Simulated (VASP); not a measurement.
# Mg on the Ga site in GaN, part 5 of 8

Aim: the formation energy and local structure of Mg on the Ga site in GaN. The start is a cell from a database of measured crystal structures.

VASP 6.6.1, plane waves and PAW; the level of theory is named at each step.

So far. Step 5 (Reference Mg): The run ended after 8 ionic steps, 0.012 eV below its first step, once forces and stress met EDIFFG = -0.02. Step 5 (Reference Mg): Energy at zero smearing: -3.44233 eV.

The database entry behind the starting cell differs from later determinations by our own check (about 0.3 % short, ideal inner coordinate), so it need not match the best structure at ambient conditions.

## 6. Reference Ga

This step: PBEsol; plane waves and PAW (Ga) (VASP 6.6.1).

System of this step: Ga. It takes space group Cmce (No. 64, orthorhombic). The conventional cell has a = 4.432 Å, b = 7.598 Å, c = 4.556 Å, α = 90.00°, β = 90.00°, γ = 90.00°. Nearest to Ga lie 7 Ga at 2.49 to 2.75 Å.

The reference for Ga is its crystal, relaxed at the cutoff of the large cell.

Contents of INCAR:

```
SYSTEM = Ga
PREC = Normal
ENCUT = 400
EDIFF = 1E-05
NELM = 120
ISMEAR = 1
SIGMA = 0.1
LREAL = Auto
ALGO = Fast
GGA = PS
NBANDS = 12
LORBIT = 11
LWAVE = .FALSE.
LCHARG = .FALSE.
IBRION = 2
NSW = 25
ISIF = 3
EDIFFG = -0.02
POTIM = 0.4
```

Contents of POSCAR:

```
Ga
1.0
    2.2160233304     -3.7989918401      0.0000000000
    2.2160233304      3.7989918401      0.0000000000
    0.0000000000      0.0000000000      4.5555035300
Ga
4
Direct
    0.6556957200      0.3443042800      0.4154013900
    0.8443042800      0.1556957200      0.9154013900
    0.3443042800      0.6556957200      0.5845986100
    0.1556957200      0.8443042800      0.0845986100
```

Contents of KPOINTS:

```
Automatic mesh
0
Gamma
7 7 6
0 0 0
```

PAW data sets: Ga (PBE family, release 64).

The run is started by

```sh
> export OMP_NUM_THREADS=5
> mpirun -np 1 vasp_std
```

Output:

```text
[banner, memory and clock lines left out]
running    1 mpi-ranks, on    1 nodes
 distrk:  each k-point on    1 cores,    1 groups
 distr:  one band on    1 cores,    1 groups
 Offloading initialized ...    1 GPUs detected
 POSCAR found type information on POSCAR Ga
 POSCAR found :  1 types and       4 ions
 [... a notice as in an earlier step ...]

 [... a notice as in an earlier step ...]

 LDA part: xc-table for (Slater+PW92), standard interpolation
 POSCAR, INCAR and KPOINTS ok, starting setup
 FFT: planning ... GRIDC
 FFT: planning ... GRID_SOFT
 FFT: planning ... GRID
 WAVECAR not read
 entering main loop
       N       E                     dE             d eps       ncg     rms          rms(c)
DAV:   1     0.184600423370E+02    0.18460E+02   -0.37338E+03  1536   0.641E+02
DAV:   2    -0.122592862704E+02   -0.30719E+02   -0.29607E+02  1932   0.944E+01
DAV:   3    -0.135104531214E+02   -0.12512E+01   -0.12375E+01  2040   0.195E+01
DAV:   4    -0.135180938350E+02   -0.76407E-02   -0.76339E-02  1772   0.142E+00
DAV:   5    -0.135181199669E+02   -0.26132E-04   -0.26131E-04  1968   0.781E-02    0.521E+00
RMM:   6    -0.134183390257E+02    0.99781E-01   -0.10215E-02  1536   0.935E-01    0.303E+00
RMM:   7    -0.133543622154E+02    0.63977E-01   -0.29046E-02  1536   0.150E+00    0.237E-01
RMM:   8    -0.133544307901E+02   -0.68575E-04   -0.12120E-03  1536   0.279E-01    0.333E-02
RMM:   9    -0.133544367277E+02   -0.59376E-05   -0.83867E-05  1514   0.593E-02
   1 F= -.13354437E+02 E0= -.13354366E+02  d E =-.133544E+02
 curvature:   0.00 expect dE= 0.000E+00 dE for cont linesearch  0.000E+00
 trial: gam= 0.00000 g(F)=  0.114E-03 g(S)=  0.934E-03 ort = 0.000E+00 (trialstep = 0.100E+01)
 search vector abs. value=  0.105E-02
 bond charge predicted
       N       E                     dE             d eps       ncg     rms          rms(c)
DAV:   1    -0.133551426052E+02   -0.71182E-03   -0.59680E-03  1924   0.406E-01    0.735E-02
RMM:   2    -0.133550169256E+02    0.12568E-03   -0.12987E-04  1535   0.756E-02    0.399E-02
RMM:   3    -0.133549488150E+02    0.68111E-04   -0.81646E-05  1536   0.495E-02    0.709E-03
RMM:   4    -0.133549485080E+02    0.30697E-06   -0.52353E-06   963   0.142E-02
   2 F= -.13354949E+02 E0= -.13354849E+02  d E =-.511780E-03
 trial-energy change:   -0.000512  1 .order   -0.000555   -0.001048   -0.000062
 step:   1.0881(harm=  1.0628)  dis= 0.00110  next Energy=   -13.354951 (dE=-0.514E-03)
 bond charge predicted
       N       E                     dE             d eps       ncg     rms          rms(c)
DAV:   1    -0.133549513553E+02   -0.25403E-05   -0.43942E-05  1932   0.359E-02    0.623E-03
RMM:   2    -0.133549499290E+02    0.14264E-05   -0.10608E-06   702   0.678E-03
   3 F= -.13354950E+02 E0= -.13354849E+02  d E =-.513201E-03
 curvature:  -0.45 expect dE=-0.634E-04 dE for cont linesearch -0.163E-07
 trial: gam= 0.13001 g(F)=  0.496E-04 g(S)=  0.929E-04 ort = 0.619E-05 (trialstep = 0.102E+01)
 search vector abs. value=  0.162E-03
 reached required accuracy - stopping structural energy minimisation
```

The job ended after 49 s (1 × NVIDIA H100 80GB HBM3, 81559 MiB with 1 MPI rank of AMD EPYC 7R13 (Zen 3), card shared with another run, shared host; peak memory 1.7 GiB).

OUTCAR, selected parts (step 6):

```text
   k-points           NKPTS =     64   k-points in BZ     NKDIM =     64   number of bands    NBANDS=     12

   ENCUT  =  400.0 eV  29.40 Ry    5.42 a.u.   7.17  7.17  7.43*2*pi/ulx,y,z

   NELECT =      12.0000    total number of electrons

 E-fermi :   2.3375

 k-point     1 :       0.0000    0.0000    0.0000
  band No.  band energies     occupation
    ...
      2      -2.0815      2.00000
      3      -1.6746      2.00000
      4       0.6020      2.00000
      5       0.8260      2.00000
      6       1.5262      2.00000
      7       3.2636     -0.00000
      8       3.2825     -0.00000
      9       3.4095     -0.00000
     10       7.5285      0.00000
     11       7.6831      0.00000
    ...

  Total       -0.0690292      0.0435613     -0.0544723      0.0000000      0.0000000      0.0000000
  in kB       -1.4341611      0.9050353     -1.1317255      0.0000000      0.0000000      0.0000000
  external PRESSURE =      -0.5536171 kB  Pullay stress =       0.0000000 kB

 POSITION                                       TOTAL-FORCE (eV/Angst)
 -----------------------------------------------------------------------------------
      2.21992     -1.18485      1.89475         0.000000      0.017916     -0.000397
      2.21992     -2.62372      4.17502         0.000000     -0.017916     -0.000397
      2.21992      1.18485      2.66578         0.000000     -0.017916      0.000397
      2.21992      2.62372      0.38552         0.000000      0.017916      0.000397
 -----------------------------------------------------------------------------------
    total drift:                               -0.000000     -0.000000      0.000000

  FREE ENERGIE OF THE ION-ELECTRON SYSTEM (eV)
  ---------------------------------------------------
  free  energy   TOTEN  =       -13.3549499290 eV

  energy  without entropy=      -13.3546463130  energy(sigma->0) =      -13.35484872

[... 1 part as in an earlier step ...]

[... 15 further parts left out ...]
```

CONTCAR:

```
Ga
    1.000000000000000
     2.2199207913828336   -3.8085704749622260   -0.0000000000000000
     2.2199207913828336    3.8085704749622260    0.0000000000000000
     0.0000000000000000   -0.0000000000000000    4.5605378539445471
  Ga
     4
Direct
     0.6555507026674297    0.3444492973325705    0.4154671102702426
     0.8444492973325703    0.1555507026674295    0.9154671102702426
     0.3444492973325705    0.6555507026674297    0.5845328897297574
     0.1555507026674295    0.8444492973325703    0.0845328897297574
```

The run keeps the 8 symmetry operations of its start, so it cannot find a distortion of lower symmetry.

Step by step:

| step | energy less that of the first step (eV) | largest force (eV/Å) | pressure (GPa) | volume (Å³) |
| --- | --- | --- | --- | --- |
| 1 | 0.0000 | 0.0272 | 0.36 | 76.70 |
| 2 | -0.0005 | 0.0202 | -0.04 | 77.08 |
| 3 | -0.0005 | 0.0179 | -0.06 | 77.12 |

| conventional cell, symmetrised | before | after | change |
| --- | --- | --- | --- |
| a (Å) | 4.432 | 4.440 | +0.2 % |
| b (Å) | 7.598 | 7.617 | +0.3 % |
| c (Å) | 4.556 | 4.561 | +0.1 % |
| volume (Å³/atom) | 19.18 | 19.28 | +0.5 % |

The relaxed structure:

```
Ga
1.0
     2.21992   -3.80857    0.00000
     2.21992    3.80857    0.00000
     0.00000    0.00000    4.56054
Ga
4
Cartesian
  2.2199 -1.1849 1.8948
  2.2199 -2.6237 4.1750
  2.2199 1.1849 2.6658
  2.2199 2.6237 0.3855
```

Numbers from this step:

```
electronic cycles       : 15
electrons               : 12
free energy (TOTEN)     : -13.35 eV
energy at zero smearing : -13.35 eV
Fermi energy            : 2.337 eV
```

The run ended after 3 ionic steps, 0.001 eV below its first step, once forces and stress met EDIFFG = -0.02.

Energy at zero smearing: -13.35485 eV.

## 7. Relaxing the atoms

This step: PBEsol; plane waves and PAW (N) (VASP 6.6.1).

System of this step: N2. The cell holds 2 atoms: 2 N. Its edges and angles: a = 11.000 Å, b = 11.500 Å, c = 14.000 Å, α = 90.0°, β = 90.0°, γ = 90.0°. Vacuum lies along a, b and c.

N is not exchanged here; its energy serves the host's formation enthalpy.

Contents of INCAR:

```
SYSTEM = N
PREC = Normal
ENCUT = 400
EDIFF = 1E-05
NELM = 120
ISMEAR = 0
SIGMA = 0.01
LREAL = Auto
ALGO = Fast
GGA = PS
NBANDS = 11
LORBIT = 11
LWAVE = .FALSE.
LCHARG = .FALSE.
IBRION = 2
NSW = 20
ISIF = 2
EDIFFG = -0.03
POTIM = 0.4
MAXMIX = 40
ISYM = 0
```

Contents of POSCAR:

```
N
1.0
   11.0000000000      0.0000000000      0.0000000000
    0.0000000000     11.5000000000      0.0000000000
    0.0000000000      0.0000000000     14.0000000000
N
2
Direct
    0.5000000000      0.5000000000      0.4607142900
    0.5000000000      0.5000000000      0.5392857100
```

Contents of KPOINTS:

```
Automatic mesh
0
Gamma
1 1 1
0 0 0
```

Potentials, in the order of the species: N (PBE family, release 64).

The run is started by

```sh
> export OMP_NUM_THREADS=5
> mpirun -np 1 vasp_gam
```

Output:

```text
[banner, memory and clock lines left out]
running    1 mpi-ranks, on    1 nodes
 distrk:  each k-point on    1 cores,    1 groups
 distr:  one band on    1 cores,    1 groups
 Offloading initialized ...    1 GPUs detected
 POSCAR found type information on POSCAR N
 POSCAR found :  1 types and       2 ions
 [... a notice as in an earlier step ...]

 [... a notice as in an earlier step ...]

 LDA part: xc-table for (Slater+PW92), standard interpolation
 POSCAR, INCAR and KPOINTS ok, starting setup
 FFT: planning ... GRIDC
 FFT: planning ... GRID_SOFT
 FFT: planning ... GRID
 WAVECAR not read
 entering main loop
       N       E                     dE             d eps       ncg     rms          rms(c)
DAV:   1     0.100109081796E+03    0.10011E+03   -0.20089E+03    30   0.382E+02
DAV:   2     0.209127150114E+02   -0.79196E+02   -0.78811E+02    41   0.786E+01
DAV:   3    -0.151736218506E+02   -0.36086E+02   -0.36053E+02    36   0.762E+01
DAV:   4    -0.178542879199E+02   -0.26807E+01   -0.26805E+01    30   0.235E+01
DAV:   5    -0.178582649490E+02   -0.39770E-02   -0.39770E-02    36   0.109E+00    0.803E+00
RMM:   6    -0.171620919591E+02    0.69617E+00   -0.81900E-01    22   0.587E+00    0.458E+00
RMM:   7    -0.170026089110E+02    0.15948E+00   -0.11124E+00    22   0.662E+00    0.112E+00
RMM:   8    -0.169974225208E+02    0.51864E-02   -0.18722E-01    22   0.313E+00    0.432E-01
RMM:   9    -0.169919922499E+02    0.54303E-02   -0.20579E-02    22   0.110E+00    0.608E-02
RMM:  10    -0.169937852375E+02   -0.17930E-02   -0.74054E-03    22   0.525E-01    0.103E-01
RMM:  11    -0.169945439662E+02   -0.75873E-03   -0.11961E-03    22   0.263E-01    0.165E-02
RMM:  12    -0.169948498657E+02   -0.30590E-03   -0.14582E-04    22   0.801E-02    0.127E-02
RMM:  13    -0.169958797304E+02   -0.10299E-02   -0.18040E-04    21   0.679E-02    0.939E-03
RMM:  14    -0.169960132413E+02   -0.13351E-03   -0.94997E-05    20   0.338E-02    0.434E-03
RMM:  15    -0.169963149806E+02   -0.30174E-03   -0.31379E-05    21   0.322E-02    0.918E-03
RMM:  16    -0.169963644273E+02   -0.49447E-04   -0.14461E-05    18   0.212E-02    0.197E-03
RMM:  17    -0.169964112368E+02   -0.46810E-04   -0.83801E-06    17   0.166E-02    0.471E-03
RMM:  18    -0.169964172183E+02   -0.59814E-05   -0.75830E-07    17   0.621E-03
   1 F= -.16996417E+02 E0= -.16996417E+02  d E =-.169964E+02
 curvature:   0.00 expect dE= 0.000E+00 dE for cont linesearch  0.000E+00
 trial: gam= 0.00000 g(F)=  0.512E+00 g(S)=  0.000E+00 ort = 0.000E+00 (trialstep = 0.100E+01)
 search vector abs. value=  0.512E+00
 bond charge predicted
       N       E                     dE             d eps       ncg     rms          rms(c)
DAV:   1    -0.155945290132E+02    0.14019E+01   -0.10140E+02    22   0.807E+01    0.400E+00
RMM:   2    -0.153492888382E+02    0.24524E+00   -0.16627E+00    22   0.934E+00    0.102E+00
RMM:   3    -0.153719795234E+02   -0.22691E-01   -0.17474E-01    22   0.355E+00    0.568E-01
RMM:   4    -0.153718054781E+02    0.17405E-03   -0.17841E-02    22   0.119E+00    0.942E-02
RMM:   5    -0.153774841613E+02   -0.56787E-02   -0.62519E-03    23   0.512E-01    0.103E-01
RMM:   6    -0.153781772835E+02   -0.69312E-03   -0.46145E-04    22   0.186E-01    0.863E-02
RMM:   7    -0.153781695129E+02    0.77707E-05   -0.12448E-04    22   0.870E-02    0.436E-02
RMM:   8    -0.153783963348E+02   -0.22682E-03   -0.11385E-04    22   0.683E-02    0.131E-02
RMM:   9    -0.153785724702E+02   -0.17614E-03   -0.28829E-05    21   0.356E-02    0.559E-03
RMM:  10    -0.153786277055E+02   -0.55235E-04   -0.23055E-05    20   0.279E-02    0.375E-03
RMM:  11    -0.153786544730E+02   -0.26768E-04   -0.46897E-06    17   0.134E-02    0.496E-03
RMM:  12    -0.153786622017E+02   -0.77287E-05   -0.13068E-06    17   0.798E-03
   2 F= -.15378662E+02 E0= -.15378662E+02  d E =0.161776E+01
[...]
3 F= -.17016267E+02 E0= -.17016267E+02  d E =-.198502E-01
[...]
4 F= -.17016428E+02 E0= -.17016428E+02  d E =-.200104E-01
 curvature:  -0.04 expect dE=-0.389E-05 dE for cont linesearch -0.389E-05
 ZBRENT: interpolating
 opt :   0.0789  next Energy=   -17.016432 (dE=-0.200E-01)
 bond charge predicted
       N       E                     dE             d eps       ncg     rms          rms(c)
DAV:   1    -0.170164280549E+02   -0.14740E-05   -0.25311E-04    22   0.133E-01    0.689E-03
RMM:   2    -0.170164278784E+02    0.17646E-06   -0.94723E-06    17   0.206E-02
   5 F= -.17016428E+02 E0= -.17016428E+02  d E =-.200107E-01
 curvature:  -0.05 expect dE=-0.227E-05 dE for cont linesearch -0.227E-05
 trial: gam=-0.00945 g(F)=  0.466E-04 g(S)=  0.000E+00 ort = 0.489E-02 (trialstep = 0.816E+00)
 search vector abs. value=  0.435E-08
 reached required accuracy - stopping structural energy minimisation
```

Elapsed: 9.8 s, on 1 × NVIDIA H100 80GB HBM3, 81559 MiB with 1 MPI rank; peak memory 1.8 GiB.

OUTCAR, selected parts (step 7):

```text
   k-points           NKPTS =      1   k-points in BZ     NKDIM =      1   number of bands    NBANDS=     11

   ENCUT  =  400.0 eV  29.40 Ry    5.42 a.u.  17.94 18.75 22.83*2*pi/ulx,y,z

   NELECT =      10.0000    total number of electrons

 E-fermi :  -9.9483

 k-point     1 :       0.0000    0.0000    0.0000
  band No.  band energies     occupation
      1     -28.0562      2.00000
      2     -13.4065      2.00000
      3     -11.4852      2.00000
      4     -11.4841      2.00000
      5     -10.0420      2.00000
      6      -2.0843      0.00000
      7      -2.0831      0.00000
      8      -0.1563      0.00000
      9       0.6130      0.00000
     10       0.6176      0.00000
    ...

  Total       -1.0547458     -1.0152102     -1.2172615      0.0000006     -0.0000014      0.0000055
  in kB       -0.9542009     -0.9184341     -1.1012246      0.0000006     -0.0000013      0.0000050
  external PRESSURE =      -0.9912865 kB  Pullay stress =       0.0000000 kB

 POSITION                                       TOTAL-FORCE (eV/Angst)
 -----------------------------------------------------------------------------------
      5.50000      5.75000      6.44216         0.000002     -0.000000     -0.024577
      5.50000      5.75000      7.55784        -0.000002      0.000000      0.024577
 -----------------------------------------------------------------------------------
    total drift:                               -0.000003     -0.000003      0.000054

  FREE ENERGIE OF THE ION-ELECTRON SYSTEM (eV)
  ---------------------------------------------------
  free  energy   TOTEN  =       -17.0164278784 eV

  energy  without entropy=      -17.0164278784  energy(sigma->0) =      -17.01642788

[... 2 parts as in an earlier step ...]

[... 6 further parts left out ...]
```

CONTCAR:

```
N
    1.000000000000000
    11.0000000000000000    0.0000000000000000    0.0000000000000000
     0.0000000000000000   11.5000000000000000    0.0000000000000000
     0.0000000000000000    0.0000000000000000   14.0000000000000000
  N
     2
Direct
     0.5000000040637439    0.4999999987679670    0.4601542507926018
     0.4999999959362561    0.5000000012320328    0.5398457492073983
```

The steps of the relaxation:

| step | energy less that of the first step (eV) | largest force (eV/Å) |
| --- | --- | --- |
| 1 | 0.0000 | 2.5752 |
| 2 | 1.6178 | 14.1281 |
| 3 | -0.0198 | 0.2037 |
| 4 | -0.0200 | 0.0354 |
| 5 | -0.0200 | 0.0246 |

The relaxed structure:

```xyz
2
Lattice="11.0000 0.0000 0.0000 0.0000 11.5000 0.0000 0.0000 0.0000 14.0000" Properties=species:S:1:pos:R:3
N     5.5000    5.7500    6.4422
N     5.5000    5.7500    7.5578
```

Numbers from this step:

| Quantity | Value |
| --- | --- |
| electronic cycles | 45 |
| electrons | 10 |
| free energy (TOTEN) | -17.02 eV |
| gap between the highest filled and lowest empty level | 7.958 eV |

The run ended after 5 ionic steps, 0.020 eV below its first step, once the forces on the free atoms met EDIFFG = -0.03.

Energy at zero smearing: -17.01643 eV.

[end of part 5 of 8]

[Lines on the potential files, build, host, timing and source positions are cut from VASP's logs without a mark.]

[Logs are printed without paths, hosts, clocks, repeated set-up lines and the standing remarks that a program may print on its own settings, such as how far it seeks lower states.]

[Hosts, paths, dates, database ids (printed as entryN), source tags and the programs' standing remarks are cut or masked in the printed files.]

[In band tables of VASP the shares of atoms and orbitals are scaled to a sum of 1 inside the atoms' spheres.]

[Runs that stopped without an error message from VASP are left out.]
